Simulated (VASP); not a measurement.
## LaNiGe3 under changes of volume

One of the cells (18.387 Å³/atom); the others are scaled copies at fixed shape and fractional positions:

```xyz
5
Lattice="-2.1863 2.1863 4.8086 2.1863 -2.1863 4.8086 2.1863 2.1863 -4.8086" Properties=species:S:1:pos:R:3 pbc="T T T"
La    0.0000    0.0000    5.5000
Ge    0.0000    0.0000    9.5301
Ge    2.1863    0.0000    3.1729
Ge    0.0000    2.1863    3.1729
Ni    0.0000    0.0000    2.2513
```

The cell comes from a database or a generator and needn't be the stable form of this composition.

| Property | Result |
| --- | --- |
| Program | VASP 6.6.1 |
| Functional | PBE |
| Potentials or basis | VASP PAW PBE potentials, release 64 (La, Ge_d, Ni) |
| Cutoff | 520 eV |
| k mesh | 9 × 9 × 9 |
| Occupations | fermi-dirac, width 0.05 eV |
| Spin | collinear spin, ferromagnetic start |
| Starting moments | [0.0, 0.0, 0.0, 0.0, 1.0] μB |

```tsv
volume (Å³/atom)	energy over the lowest point (meV/atom)	pressure (GPa)	largest force (eV/Å)
17.636	42.30	9.4	0.244
18.012	?	?	?
18.387	10.42	4.3	0.146
19.137	0.00	0.2	0.096
19.513	1.49	-1.5	0.108
```

Q: What does the run at 18.012 Å³/atom give?

A: Energy over the lowest point 23.37 meV/atom; pressure 6.7 GPa; largest force 0.193 eV/Å.

Worked out: A Birch-Murnaghan fit of order 2 (a polynomial in V^(-2/3)) to the other rows has its minimum at 19.19 Å³/atom with B0 = V·E''(V) = 94 GPa at fixed shape and positions, which overstates the stiffness. It gives 23.40 meV/atom at 18.012 Å³/atom, against the run's 23.37, and -dE/dV = 6.8 GPa, against 6.7.

Energies are extrapolated to zero smearing.

Time and hardware: 5 timed runs behind this (PBE equation of state; inputs of 5 atoms) took 16 to 22 min of wall time each (median 20 min), on one MPI rank of Intel Xeon Platinum 8488C (Sapphire Rapids). Launch command: `mpirun -np 1 vasp_std > vasp.out`. The hosts were shared, so the times are rough.
